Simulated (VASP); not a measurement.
## Lattice of TePd across functionals and dispersion corrections

Which functional gives the lattice of TePd as experiment finds it, and is a dearer one worth its cost? The levels: LDA, PBEsol, r2SCAN, r2SCAN + rVV10, optB88-vdW, rev-vdW-DF2, AM05 and HSE06. The start is a cell from a database of measured crystal structures.

Method: LDA; plane waves and PAW (Te, Pd), in the first sound run; inputs show where later runs differ, in VASP 6.6.1.

**Measured values to reproduce.**

“Multigap nodeless superconductivity in the topological semimetal PdTe” (2023, arxiv:2310.08462) quotes from earlier work for PdTe, NiAs-type hexagonal (crystals of an earlier study): lattice constant a (a = b, quoted from earlier experiment) 4.152 Å [literature value cited from an earlier report, not this sample; measurement temperature …]; lattice constant c (c, quoted from earlier experiment) 5.671 Å [literature value cited from an earlier report, not this sample; measurement temperature …].

Report form: the programs' logs are mostly left out.

## 1. The starting structure

Before any relaxation, the start is as follows. It takes space group P6_3/mmc (No. 194, hexagonal). The conventional cell has a = 4.152 Å, b = 4.152 Å, c = 5.672 Å, α = 90.00°, β = 90.00°, γ = 120.00°. Nearest to Te lie 6 Pd at 2.79 Å. Pd has 6 Te at 2.79 Å and 2 Pd at 2.84 Å nearest. Farther neighbours and most contacts between anions are not listed.

Structure file:

```xyz
4
Lattice="4.1521 0.0000 0.0000 -2.0760 3.5958 0.0000 0.0000 0.0000 5.6719" Properties=species:S:1:pos:R:3 pbc="T T T"
Te    0.0000    2.3972    1.4180
Te    2.0761    1.1986    4.2539
Pd    0.0000    0.0000    0.0000
Pd    0.0000    0.0000    2.8359
```

## 2. Relaxation with LDA, k-mesh 5×5×4

The start need not lie at this functional's minimum. ISIF = 3 frees volume, shape and positions, and EDIFFG sets the threshold on forces and stress at which the search stops. LDA, the lowest rung, knows the local density alone.

The input, INCAR:

```
SYSTEM = TePd
PREC = Accurate
ENCUT = 520
EDIFF = 1E-06
NELM = 100
ISMEAR = -1
SIGMA = 0.05
LREAL = .FALSE.
ALGO = Normal
GGA = CA
NBANDS = 22
LASPH = .TRUE.
LORBIT = 11
LWAVE = .FALSE.
LCHARG = .FALSE.
KPAR = 4
IBRION = 2
NSW = 60
ISIF = 3
EDIFFG = -0.01
```

The input, POSCAR:

```
TePd
1.0
    4.1521000000      0.0000000000      0.0000000000
   -2.0760500000      3.5958240791      0.0000000000
    0.0000000000      0.0000000000      5.6719000000
Te Pd
2 2
Direct
    0.3333333333      0.6666666667      0.2500000000
    0.6666666667      0.3333333333      0.7500000000
    0.0000000000      0.0000000000      0.0000000000
    0.0000000000      0.0000000000      0.5000000000
```

The input, KPOINTS:

```
Automatic mesh
0
Gamma
5 5 4
0 0 0
```

The projector-augmented-wave data sets are Te and Pd (PBE family, release 64).

Started as:

```sh
$ mpirun -np 4 vasp_std
```

Elapsed: 32 s, on 4 MPI ranks of AMD EPYC 7R43, shared host; peak memory 0.63 GiB.

The k-mesh is coarse for a metal. The PAW data sets were made with PBE, though LDA sets exist; this is a small mismatch. The run keeps the 24 symmetry operations of its start, so it cannot find a distortion of lower symmetry.

Relaxation path:

```csv
step,energy less that of the first step (eV),largest force (eV/Å),pressure (GPa),volume (Å³)
1,0.0000,0.0000,-3.32,84.68
2,0.0153,0.0000,4.92,79.42
3,-0.0264,0.0000,0.06,82.28
4,-0.0276,0.0000,0.01,82.30
5,-0.0279,0.0000,-0.02,82.31
```

```csv
"conventional cell, symmetrised",before,after,change
a (Å),4.152,4.132,-0.5 %
b (Å),4.152,4.132,-0.5 %
c (Å),5.672,5.566,-1.9 %
volume (Å³/atom),21.17,20.58,-2.8 %
```

Final coordinates:

```xyz
4
Lattice="4.1323 0.0000 0.0000 -2.0662 3.5787 0.0000 0.0000 0.0000 5.5659" Properties=species:S:1:pos:R:3 pbc="T T T"
Te    0.0000    2.3858    1.3915
Te    2.0662    1.1929    4.1744
Pd    0.0000    0.0000    0.0000
Pd    0.0000    0.0000    2.7830
```

This step gave:

```
electrons                       : 32
bands                           : 22
irreducible k-points            : 15
symmetry operations             : 24
free energy (TOTEN)             : -22.20 eV
energy at zero smearing         : -22.19 eV
Fermi energy                    : 9.406 eV
pressure                        : -0.01760 GPa
metallic                        : yes
SCF cycles over all ionic steps : 45
```

It ends with forces that vanish by symmetry and a pressure of -0.02 GPa. The volume lies -2.8 % from that of the database's start, which holds the thermal and zero-point expansion of its experiment. The conventional cell has a = 4.132 and c = 5.566 Å.

## 3. Relaxation with PBEsol, k-mesh 5×5×4

This step: PBEsol; plane waves and PAW (Te, Pd) (VASP 6.6.1).

PBEsol restores the gradient expansion of exchange and is tuned for the cells of solids.

Edit INCAR of step 2 so:

```diff
@@ -9,3 +9,3 @@
 ALGO = Normal
-GGA = CA
+GGA = PS
 NBANDS = 22
```

POSCAR is that of step 2.

KPOINTS is that of step 2.

Started as:

```sh
$ mpirun -np 4 vasp_std
```

It took 39 s on 4 MPI ranks; peak memory 0.72 GiB; 2.5 min of CPU time.

The PAW data sets were made with PBE, which is usual practice but a small mismatch for other functionals.

The steps of the relaxation:

```csv
step,energy less that of the first step (eV),largest force (eV/Å),pressure (GPa),volume (Å³)
1,0.0000,0.0000,-1.15,84.68
2,-0.0001,0.0000,1.43,82.83
3,-0.0039,0.0000,0.13,83.74
4,-0.0046,0.0000,0.06,83.78
5,-0.0048,0.0000,0.00,83.82
```

```csv
"conventional cell, symmetrised",before,after,change
a (Å),4.152,4.154,+0.0 %
b (Å),4.152,4.154,+0.0 %
c (Å),5.672,5.610,-1.1 %
volume (Å³/atom),21.17,20.95,-1.0 %
```

The relaxed structure:

```xyz
4
Lattice="4.1536 0.0000 0.0000 -2.0768 3.5971 0.0000 0.0000 0.0000 5.6098" Properties=species:S:1:pos:R:3 pbc="T T T"
Te    0.0000    2.3981    1.4025
Te    2.0768    1.1990    4.2074
Pd    0.0000    0.0000    0.0000
Pd    0.0000    0.0000    2.8049
```

This step gave:

```
free energy (TOTEN)             : -20.50 eV
energy at zero smearing         : -20.49 eV
Fermi energy                    : 9.251 eV
pressure                        : -5.17e-4 GPa
SCF cycles over all ionic steps : 43
```

It ends at 20.95 Å³/atom, -1.0 % from the start, with 0.00 GPa left. The conventional cell has a = 4.154 and c = 5.610 Å.

## 4. Relaxation with r2SCAN, k-mesh 5×5×4

This step: r2SCAN; plane waves and PAW (Te, Pd) (VASP 6.6.1).

r2SCAN adds the kinetic-energy density, costs more than a GGA and is run with LASPH.

Edit INCAR of step 3 so:

```diff
@@ -9,5 +9,5 @@
 ALGO = Normal
-GGA = PS
+METAGGA = R2SCAN
+LASPH = .TRUE.
 NBANDS = 22
-LASPH = .TRUE.
 LORBIT = 11
```

POSCAR is that of step 3.

KPOINTS is that of step 3.

Started as:

```sh
$ mpirun -np 4 vasp_std
```

The job ended after 2.6 min (4 MPI ranks; peak memory 0.8 GiB).

Step by step:

```csv
step,energy less that of the first step (eV),largest force (eV/Å),pressure (GPa),volume (Å³)
1,0.0000,0.0000,2.69,84.68
2,0.0030,0.0000,-2.63,89.12
3,-0.0170,0.0000,-0.02,86.76
4,-0.0170,0.0000,0.01,86.72
5,-0.0172,0.0000,0.04,86.72
6,-0.0173,0.0000,0.05,86.72
```

```csv
"conventional cell, symmetrised",before,after,change
a (Å),4.152,4.178,+0.6 %
b (Å),4.152,4.178,+0.6 %
c (Å),5.672,5.736,+1.1 %
volume (Å³/atom),21.17,21.68,+2.4 %
```

Final coordinates:

```xyz
4
Lattice="4.1781 0.0000 0.0000 -2.0891 3.6184 0.0000 0.0000 0.0000 5.7364" Properties=species:S:1:pos:R:3 pbc="T T T"
Te    0.0000    2.4122    1.4341
Te    2.0891    1.2061    4.3023
Pd    0.0000    0.0000    0.0000
Pd    0.0000    0.0000    2.8682
```

It ends at 21.68 Å³/atom, +2.4 % from the start, with 0.05 GPa left. The conventional cell has a = 4.178 and c = 5.736 Å.

## 5. Relaxation with r2SCAN + rVV10, k-mesh 5×5×4

This step: r2SCAN with rVV10; plane waves and PAW (Te, Pd) (VASP 6.6.1).

LUSE_VDW switches on a nonlocal correlation term for dispersion.

Edit INCAR of step 4 so:

```diff
@@ -10,2 +10,6 @@
 METAGGA = R2SCAN
+LUSE_VDW = .TRUE.
+IVDW_NL = 2
+BPARAM = 11.95
+CPARAM = 0.0093
 LASPH = .TRUE.
```

POSCAR is that of step 4.

KPOINTS is that of step 4.

Started as:

```sh
$ mpirun -np 4 vasp_std
```

It took 5.5 min on 4 MPI ranks; peak memory 1.4 GiB; 22 min of CPU time.

The steps of the relaxation:

```csv
step,energy less that of the first step (eV),largest force (eV/Å),pressure (GPa),volume (Å³)
1,0.0000,0.0000,1.53,84.68
2,0.0016,0.0000,-1.66,87.19
3,-0.0055,0.0000,-0.01,85.84
4,-0.0056,0.0000,0.00,85.84
5,-0.0056,0.0000,0.01,85.84
```

```csv
"conventional cell, symmetrised",before,after,change
a (Å),4.152,4.166,+0.3 %
b (Å),4.152,4.166,+0.3 %
c (Å),5.672,5.711,+0.7 %
volume (Å³/atom),21.17,21.46,+1.4 %
```

Final coordinates:

```
Te Pd
1.0
     4.16593    0.00000    0.00000
    -2.08297    3.60780    0.00000
     0.00000    0.00000    5.71109
Te Pd
2 2
Direct
  0.33333 0.66667 0.25000
  0.66667 0.33333 0.75000
  0.00000 0.00000 0.00000
  0.00000 0.00000 0.50000
```

It ends at 21.46 Å³/atom, +1.4 % from the start, with 0.01 GPa left. The conventional cell has a = 4.166 and c = 5.711 Å. Against plain r2SCAN, the dispersion term moves a by -0.3 % and c by -0.4 %.

## 6. Relaxation with optB88-vdW, k-mesh 5×5×4

This step: optB88-vdW; plane waves and PAW (Te, Pd) (VASP 6.6.1).

optB88-vdW pairs nonlocal correlation with a B88-type exchange refitted to the binding of molecular dimers.

Edit INCAR of step 5 so:

```diff
@@ -9,7 +9,7 @@
 ALGO = Normal
-METAGGA = R2SCAN
+GGA = BO
+AGGAC = 0
 LUSE_VDW = .TRUE.
-IVDW_NL = 2
-BPARAM = 11.95
-CPARAM = 0.0093
+PARAM1 = 0.1833333333
+PARAM2 = 0.22
 LASPH = .TRUE.
```

POSCAR is that of step 5.

KPOINTS is that of step 5.

Started as:

```sh
$ mpirun -np 4 vasp_std
```

Elapsed: 3 min, on 4 MPI ranks; peak memory 1.7 GiB; 12 min of CPU time.

It ends at 22.16 Å³/atom, +4.7 % from the start, with -0.03 GPa left. The conventional cell has a = 4.216 and c = 5.757 Å.

## 7. Relaxation with rev-vdW-DF2, k-mesh 5×5×4

This step: rev-vdW-DF2; plane waves and PAW (Te, Pd) (VASP 6.6.1).

rev-vdW-DF2 revises the exchange of vdW-DF2 for solids.

Edit INCAR of step 6 so:

```diff
@@ -9,7 +9,8 @@
 ALGO = Normal
-GGA = BO
+GGA = MK
 AGGAC = 0
 LUSE_VDW = .TRUE.
-PARAM1 = 0.1833333333
-PARAM2 = 0.22
+PARAM1 = 0.1234
+PARAM2 = 0.711357
+ZAB_VDW = -1.8867
 LASPH = .TRUE.
```

POSCAR is that of step 6.

KPOINTS is that of step 6.

Started as:

```sh
$ mpirun -np 4 vasp_std
```

It took 4.4 min on 4 MPI ranks; peak memory 1.7 GiB.

It ends at 21.63 Å³/atom, +2.2 % from the start, with 0.06 GPa left. The conventional cell has a = 4.188 and c = 5.695 Å.

## 8. Relaxation with AM05, k-mesh 5×5×4

This step: AM05; plane waves and PAW (Te, Pd) (VASP 6.6.1).

AM05 is built from the electron gas and the surface model, and does well on lattice constants.

Edit INCAR of step 7 so:

```diff
@@ -9,10 +9,5 @@
 ALGO = Normal
-GGA = MK
-AGGAC = 0
-LUSE_VDW = .TRUE.
-PARAM1 = 0.1234
-PARAM2 = 0.711357
-ZAB_VDW = -1.8867
+GGA = AM
+NBANDS = 22
 LASPH = .TRUE.
-NBANDS = 22
 LORBIT = 11
```

POSCAR is that of step 7.

KPOINTS is that of step 7.

Started as:

```sh
$ mpirun -np 4 vasp_std
```

Run time: 57 s. Hardware: 4 MPI ranks; peak memory 0.74 GiB; 3.7 min of CPU time.

It ends at 20.89 Å³/atom, -1.3 % from the start, with 0.00 GPa left. The conventional cell has a = 4.151 and c = 5.600 Å.

## 9. Starting orbitals for the hybrid

This step: LDA; plane waves and PAW (Te, Pd) (VASP 6.6.1).

A hybrid converges badly from random orbitals, so a cheap semilocal run writes a WAVECAR on the same mesh first.

The input, INCAR:

```
SYSTEM = TePd
PREC = Accurate
ENCUT = 520
EDIFF = 1E-05
NELM = 100
ISMEAR = -1
SIGMA = 0.05
LREAL = .FALSE.
ALGO = Normal
GGA = CA
NBANDS = 22
LASPH = .TRUE.
LORBIT = 11
LWAVE = .TRUE.
LCHARG = .FALSE.
KPAR = 4
```

POSCAR is that of step 8.

The input, KPOINTS:

```
Automatic mesh
0
Gamma
4 4 3
0 0 0
```

Started as:

```sh
$ mpirun -np 4 vasp_std
```

Run time: 6.2 s. Hardware: 4 MPI ranks; peak memory 0.57 GiB; 22 s of CPU time.

At this level the cell is under a tension of 2.9 GPa, so at these settings it is away from equilibrium.

Numbers from this step:

```yaml
scf_cycles: 13
irreducible_k_points: 8
free_energy_toten: -22.20 eV
energy_at_zero_smearing: -22.19 eV
fermi_energy: 8.887 eV
pressure: -2.909 GPa
```

## 10. Relaxation with HSE06, k-mesh 4×4×3

This step: HSE06; plane waves and PAW (Te, Pd) (VASP 6.6.1).

HSE06 mixes in a quarter of exact exchange at short range, at far higher cost; in semiconductors this cures much of the gap error, while metals seldom gain.

The input, INCAR:

```
SYSTEM = TePd
PREC = Accurate
ENCUT = 520
EDIFF = 1E-06
NELM = 100
ISMEAR = -1
SIGMA = 0.05
LREAL = .FALSE.
ALGO = Normal
LHFCALC = .TRUE.
AEXX = 0.25
GGA = PE
HFSCREEN = 0.2
LASPH = .TRUE.
NBANDS = 22
PRECFOCK = Fast
LORBIT = 11
LWAVE = .FALSE.
LCHARG = .FALSE.
KPAR = 4
IBRION = 2
NSW = 60
ISIF = 3
EDIFFG = -0.01
```

POSCAR is that of step 9.

KPOINTS is that of step 9.

The run starts from files that an earlier step left in the folder.

Started as:

```sh
$ mpirun -np 4 vasp_std
```

Run time: 21 min. Hardware: 4 MPI ranks; peak memory 1.2 GiB; 82 min of CPU time.

The k-mesh is coarse for exact exchange; levels may shift by about 0.1 eV on a finer one.

It ends at 21.32 Å³/atom, +0.7 % from the start, with 0.02 GPa left. The conventional cell has a = 4.157 and c = 5.699 Å.

## 11. The cells as a table

This step: relaxed cells at several levels; plane waves and PAW (VASP 6.6.1).

Derived from the runs above.

Lengths are those of the conventional cell; cost is the wall time of each run, as given at its step, times its ranks, without the set-up around it. Results by level, by row:

```csv
level,volume (Å³/atom),change from the start (%),a (Å),c (Å),cost (core minutes)
LDA,20.58,-2.8,4.132,5.566,2.13
PBEsol,20.95,-1,4.154,5.61,2.6
r2SCAN,21.68,2.4,4.178,5.736,10.5
r2SCAN + rVV10,21.46,1.4,4.166,5.711,22.1
optB88-vdW,22.16,4.7,4.216,5.757,12.1
rev-vdW-DF2,21.63,2.2,4.188,5.695,17.7
AM05,20.89,-1.3,4.151,5.6,3.8
HSE06,21.32,0.7,4.157,5.699,82.6
```

## 12. Outcome

| Quantity | Value |
| --- | --- |
| volume, LDA | 20.58 Å³/atom |
| volume, PBEsol | 20.95 Å³/atom |
| volume, r2SCAN | 21.68 Å³/atom |
| volume, r2SCAN + rVV10 | 21.46 Å³/atom |
| volume, optB88-vdW | 22.16 Å³/atom |
| volume, rev-vdW-DF2 | 21.63 Å³/atom |
| volume, AM05 | 20.89 Å³/atom |
| volume, HSE06 | 21.32 Å³/atom |

**Reading.** For TePd the levels give volumes between 20.58 Å³/atom (LDA) and 22.16 Å³/atom (optB88-vdW), a spread of 7.7 %, while the cost of the finished runs spans a factor of 39. Within 1 % of experiment on every length: r2SCAN + rVV10, rev-vdW-DF2 and HSE06. The nearest, HSE06, took 4.7 times the core time of rev-vdW-DF2 and lowers the largest miss from 0.87 to 0.49 %. Thermal and zero-point expansion, often some tenths of a per cent in length, bear on this order: with the measured lengths lowered by an assumed 0.4 % the nearest becomes PBEsol. The costs hold the number of ionic steps as well as the price of the functional. The closing table has room for seven levels; HSE06 stands in the table of levels alone. Adding rVV10 to r2SCAN changes the volume by -1.0 % (a by -0.3 % and c by -0.4 %). Within 0.02 Å all end in space group P6_3/mmc; the runs can't lower the symmetry of the start. The k-sampling is coarse for a metal, so the Fermi level, pressures and the shape of the cell carry errors. Each is a single relaxation on the plane waves of the start cell, so larger changes of volume carry a basis-set error that was not tested here.

Calculation against experiment:

| quantity | measured | LDA | PBEsol | r2SCAN | r2SCAN + rVV10 | optB88-vdW | rev-vdW-DF2 | AM05 |
| --- | --- | --- | --- | --- | --- | --- | --- | --- |
| lattice constant a (Å) | 4.152 | 4.132 (-0.5 %) | 4.154 (+0.0 %) | 4.178 (+0.6 %) | 4.166 (+0.3 %) | 4.216 (+1.5 %) | 4.188 (+0.9 %) | 4.151 (-0.0 %) |
| lattice constant c (Å) | 5.671 | 5.566 (-1.9 %) | 5.610 (-1.1 %) | 5.736 (+1.2 %) | 5.711 (+0.7 %) | 5.757 (+1.5 %) | 5.695 (+0.4 %) | 5.600 (-1.2 %) |

Measured values from arxiv:2310.08462 (2023).

Verdict: For the lattice constant a, of the levels listed nearest comes AM05 (-0.0 %, good agreement) and farthest optB88-vdW (+1.5 %, a clear miss). For the lattice constant c, of the levels listed nearest comes rev-vdW-DF2 (+0.4 %, good agreement) and farthest LDA (-1.9 %, fair agreement). The grades are ours: good and fair within 0.7 and 1.5 % for the lattice constant a and 0.8 and 2 % for the lattice constant c. Zero-point motion and thermal expansion are not in the computed lattice constants.

[Lines on the potential files, build, host, timing and source positions are cut from VASP's logs without a mark.]

[Logs are printed without paths, hosts, clocks, repeated set-up lines and the standing remarks that a program may print on its own settings, such as how far it seeks lower states.]

[Hosts, paths, dates, database ids (printed as entryN), source tags and the programs' standing remarks are cut or masked in the printed files.]

[A measured line is paired with the nearest computed mode of its activity, which favours agreement.]

[In band tables of VASP the shares of atoms and orbitals are scaled to a sum of 1 inside the atoms' spheres.]
